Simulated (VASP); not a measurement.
# HgPd (P4/mmm) in VASP: further runs

The runs below take HgPd through relaxation of cell and atoms, relaxation of shape and atoms at fixed volume, with PBEsol.

Program: VASP 6.6.1. These are calculated values, not measurements. Logs are shortened: lines on timing, memory, paths and dates and some standing lists are left out, and cuts for length are marked.

## Step 1: The cell of the first run

Symmetry: P4/mmm, No. 123, tetragonal system. The conventional cell has a = 3.026 Å, b = 3.026 Å, c = 3.702 Å, α = 90.00°, β = 90.00°, γ = 90.00°. Hg (site symmetry 4/mmm) has 8 Pd at 2.83 Å and 6 Hg at 3.03 to 3.70 Å within 3.8 Å. Within 3.8 Å of Pd (site symmetry 4/mmm) lie 8 Hg at 2.83 Å and 6 Pd at 3.03 to 3.70 Å.

## Step 2: Relaxation of cell and atoms, PBEsol

Input file INCAR:

```
SYSTEM = HgPd
PREC = Accurate ; ENCUT = 600
EDIFF = 1E-7 ; ISMEAR = 0
SIGMA = 0.1 ; LREAL = .FALSE.
LASPH = .TRUE. ; NELM = 60
ALGO = Fast ; ISIF = 3
LWAVE = .FALSE. ; LCHARG = .FALSE.
GGA = PS ; IBRION = 2
NSW = 100 ; EDIFFG = -0.005
```

Input file KPOINTS:

```
regular mesh
0
G
  14 14 12
  0 0 0
```

Input file POSCAR:

```
HgPd
1.0
    3.0260000000      0.0000000000      0.0000000000
    0.0000000000      3.0260000000      0.0000000000
    0.0000000000      0.0000000000      3.7020000000
Hg Pd
1 1
Direct
    0.0000000000      0.0000000000      0.0000000000
    0.5000000000      0.5000000000      0.5000000000
```

Potentials or basis: VASP PAW PBE potentials, release 64 (Hg, Pd).

Run with:

```console
cat potpaw_PBE.64/Hg/POTCAR potpaw_PBE.64/Pd/POTCAR > POTCAR
mpirun -np 1 vasp_std > vasp.out
```

OUTCAR:

```text
SYSTEM = HgPd
   PREC = Accurate
   ENCUT = 600
   EDIFF = 1E-7
   ISMEAR = 0
   LREAL = .FALSE.
   LASPH = .TRUE.
   NELM = 60
   ISIF = 3
   GGA = PS
   IBRION = 2
   NSW = 100
   EDIFFG = -0.005

 ion  position               nearest neighbor table
   1  0.000  0.000  0.000-   2 2.83   2 2.83   2 2.83   2 2.83   2 2.83   2 2.83   2 2.83   2 2.83

   2  0.500  0.500  0.500-   1 2.83   1 2.83   1 2.83   1 2.83   1 2.83   1 2.83   1 2.83   1 2.83

  LATTYP: Found a simple tetragonal cell.
 ALAT       =     3.0260000000
 C/A-ratio  =     1.2233972241

  Lattice vectors:

 A1 = (   3.0260000000,   0.0000000000,   0.0000000000)
 A2 = (   0.0000000000,   3.0260000000,   0.0000000000)
 A3 = (   0.0000000000,   0.0000000000,   3.7020000000)

Analysis of symmetry for initial positions (statically):
=====================================================================
 Subroutine PRICEL returns:
 Original cell was already a primitive cell.

 Routine SETGRP: Setting up the symmetry group for a
 simple tetragonal supercell.

 Subroutine GETGRP returns: Found 16 space group operations
 (whereof 16 operations were pure point group operations)
 out of a pool of 16 trial point group operations.

The static configuration has the point symmetry D_4h.

Analysis of symmetry for dynamics (positions and initial velocities):
=====================================================================
 Subroutine PRICEL returns:
 Original cell was already a primitive cell.

 Routine SETGRP: Setting up the symmetry group for a
 simple tetragonal supercell.

 Subroutine GETGRP returns: Found 16 space group operations
 (whereof 16 operations were pure point group operations)
 out of a pool of 16 trial point group operations.

The dynamic configuration has the point symmetry D_4h.

 Subroutine INISYM returns: Found 16 space group operations
 (whereof 16 operations are pure point group operations),
 and found     1 'primitive' translations

----------------------------------------------------------------------------------------

                                     Primitive cell

  volume of cell :      33.8980

  direct lattice vectors                    reciprocal lattice vectors
     3.026000000  0.000000000  0.000000000     0.330469266  0.000000000  0.000000000
     0.000000000  3.026000000  0.000000000     0.000000000  0.330469266  0.000000000
[... 101 lines left out ...]
   EFERMI_NEDOS =   21; number of points for ismear=-14 and -15
   IALGO  =     68    algorithm
   IMIX   =      4    mixing-type and parameters
     AMIX     =   0.40;   BMIX     =  1.00
     AMIX_MAG =   1.60;   BMIX_MAG =  1.00
  volume/ion in A,a.u.               =      16.95       114.38
  Fermi-wavevector in a.u.,A,eV,Ry     =   1.417395  2.678489 27.334231  2.009009
  Thomas-Fermi vector in A             =   2.538630
   LORBIT       =      0    0 simple, 1 ext, 2 COOP (PROOUT), +10 PAW based schemes
   GGA     = PS    functional components
   LHFCALC =     F    Hartree Fock is set to
   AEXX    =    0.0000 exact exchange contribution
   IVDW    =     0    specifies the selected vdW correction
   LEPSILON=     F    determine dielectric tensor
   LRPA    =     F    only Hartree local field effects (RPA)
 conjugate gradient relaxation of ions
 non-spin polarized calculation
 RMM-DIIS sequential band-by-band and
 Gauss-broadening in eV      SIGMA  =   0.10
  energy-cutoff  :      600.00
  volume of cell :       33.90
 maximum number of plane-waves:      1152
   NGX = 13   NGY = 13   NGZ = 15

--------------------------------------- Ionic step        1  -------------------------------------------

 number of electron      22.0000000 magnetization

 Free energy of the ion-electron system (eV)
  ---------------------------------------------------
  ext. energy  EPLUGINS =         0.00000000
  ---------------------------------------------------
  free energy    TOTEN  =        -6.98451822 eV

  energy without entropy =       -6.98197593  energy(sigma->0) =       -6.98324707

------------------------ aborting loop because EDIFF is reached ----------------------------------------

  FORCE on cell =-STRESS in cart. coord.  units (eV):
  Direction    XX          YY          ZZ          XY          YZ          ZX
  --------------------------------------------------------------------------------------
  -------------------------------------------------------------------------------------
  Total        0.1728892      0.1728892      0.3195286      0.0000000      0.0000000      0.0000000
  in kB        8.1715430      8.1715430     15.1024036      0.0000000      0.0000000      0.0000000
  external PRESSURE =      10.4818299 kB  Pullay stress =       0.0000000 kB
[... 203 lines left out ...]
--------------------------------------- Ionic step        7  -------------------------------------------

 number of electron      22.0000000 magnetization

 Free energy of the ion-electron system (eV)
  ---------------------------------------------------
  ext. energy  EPLUGINS =         0.00000000
  ---------------------------------------------------
  free energy    TOTEN  =        -6.98625148 eV

  energy without entropy =       -6.98385806  energy(sigma->0) =       -6.98505477

 E-fermi :   6.6856     XC(G=0): -12.6909

 val. band max:        6.6787298426   @ k =   0.5000   0.5000   0.0000
 cond. band min:       6.7025391581   @ k =   0.4286   0.0714   0.4167
 fundamental gap:      0.0238093155
 Fermi energy:         6.6855601583

 k-point     1 :       0.0000    0.0000    0.0000
  band No.  band energies     occupation
      1      -3.0604      2.00000
      2      -1.8704      2.00000
      3      -1.5400      2.00000
      4      -0.2514      2.00000
      5      -0.2514      2.00000
      6       0.2593      2.00000
      7       3.3128      2.00000
      8       3.9506      2.00000
      9       5.2021      2.00000
     10       5.2021      2.00000
     11       5.3688      2.00000
     12       9.0512      0.00000
     13      14.7497      0.00000
     14      15.0363      0.00000
[... 401 lines left out ...]
      2      -0.9606      2.00000
      3      -0.9181      2.00000
      4      -0.6547      2.00000
      5      -0.5445      2.00000
      6       0.9965      2.00000
      7       3.9253      2.00000
      8       3.9617      2.00000
      9       4.0435      2.00000
     10       4.7754      2.00000
     11       4.9750      2.00000
     12       8.6578      0.00000
     13      13.5896      0.00000
     14      14.6320      0.00000
     15      16.5670      0.00000

 [... further k-points ...]
[... 5 lines left out ...]
  --------------------------------------------------------------------------------------
  -------------------------------------------------------------------------------------
  Total       -0.0018050     -0.0018050      0.0040036      0.0000000      0.0000000      0.0000000
  in kB       -0.0847224     -0.0847224      0.1879161      0.0000000      0.0000000      0.0000000
  external PRESSURE =       0.0061571 kB  Pullay stress =       0.0000000 kB
[... 17 lines left out ...]
  FREE ENERGIE OF THE ION-ELECTRON SYSTEM (eV)
  ---------------------------------------------------
  free  energy   TOTEN  =        -6.9862514750 eV

  energy  without entropy=       -6.9838580595  energy(sigma->0) =       -6.98505477

 reached required accuracy - stopping structural energy minimisation
```

OSZICAR:

```text
N       E                     dE             d eps       ncg     rms          rms(c)
DAV:   1     0.161417044908E+03    0.16142E+03   -0.13183E+04  7656   0.165E+03
DAV:   2    -0.450858907916E+01   -0.16593E+03   -0.15880E+03  7826   0.356E+02
DAV:   3    -0.736393670524E+01   -0.28553E+01   -0.28487E+01  9520   0.550E+01
[... 68 lines left out ...]
RMM:   4    -0.698624323215E+01    0.15083E-03   -0.64338E-04  7560   0.229E-01    0.688E-02
RMM:   5    -0.698624872412E+01   -0.54920E-05   -0.69708E-05  7570   0.635E-02    0.313E-02
RMM:   6    -0.698625096452E+01   -0.22404E-05   -0.22707E-05  7646   0.308E-02    0.696E-03
RMM:   7    -0.698625135097E+01   -0.38645E-06   -0.58380E-06  7605   0.149E-02    0.518E-03
RMM:   8    -0.698625148542E+01   -0.13445E-06   -0.12325E-06  5580   0.565E-03    0.232E-03
RMM:   9    -0.698625147504E+01    0.10384E-07   -0.16345E-07  4783   0.243E-03
   7 F= -.69862515E+01 E0= -.69850548E+01  d E =-.825269E-03
```

CONTCAR:

```text
HgPd
   1.00000000000000
     3.0147937992551457    0.0000000000000000    0.0000000000000000
     0.0000000000000000    3.0147937992551457    0.0000000000000000
     0.0000000000000000   -0.0000000000000000    3.7556133714541340
  Hg              Pd
     1     1
Direct
     0.0000000000000000    0.0000000000000000    0.0000000000000000
     0.5000000000000000    0.5000000000000000    0.5000000000000000

  0.00000000E+00  0.00000000E+00  0.00000000E+00
  0.00000000E+00  0.00000000E+00  0.00000000E+00
```

Run time: 15 min. Hardware: 1 thread of Oxide Virtual Turin-like, shared host; peak memory 0.28 GiB.

Results:

- Free energy: -6.9863 eV
- Relaxed volume: 17.07 Å³/atom
- Relaxed cell: a = 3.015 Å, b = 3.015 Å, c = 3.756 Å, α = 90.00°, β = 90.00°, γ = 90.00°
- Space group after relaxing (to 0.1 Å): P4/mmm (No. 123)
- Energy gained by relaxing: 0.9 meV/atom
- Ionic steps: 7
- Pressure after relaxing: 0.0 GPa
- Band gap on the k mesh: zero (bands 11 and 12 overlap by 3.92 eV)

Step by step:
```
step  energy change (eV)  largest force (eV/Å)  pressure (GPa)  volume (Å³)
   1              0.0000                0.0000            1.05        33.90
   2              0.0002                0.0000           -1.30        34.44
   3             -0.0009                0.0000           -0.09        34.16
   4             -0.0012                0.0000           -0.07        34.15
   5             -0.0017                0.0000           -0.02        34.14
   6             -0.0009                0.0000            0.10        34.11
   7             -0.0017                0.0000            0.00        34.13
```

Final structure:
```
Hg Pd
1.0
     3.01479    0.00000    0.00000
     0.00000    3.01479    0.00000
     0.00000    0.00000    3.75561
Hg Pd
1 1
Direct
  0.00000 0.00000 0.00000
  0.50000 0.50000 0.50000
```

Caveat: the PAW data sets were made with another functional, which shifts forces and pressure a little; spin-orbit coupling is left out, which moves the levels of the heavy elements.

(Part 1 of 2 ends here.)

The gap in the log of VASP goes by the Fermi energy; the results here count the filled bands.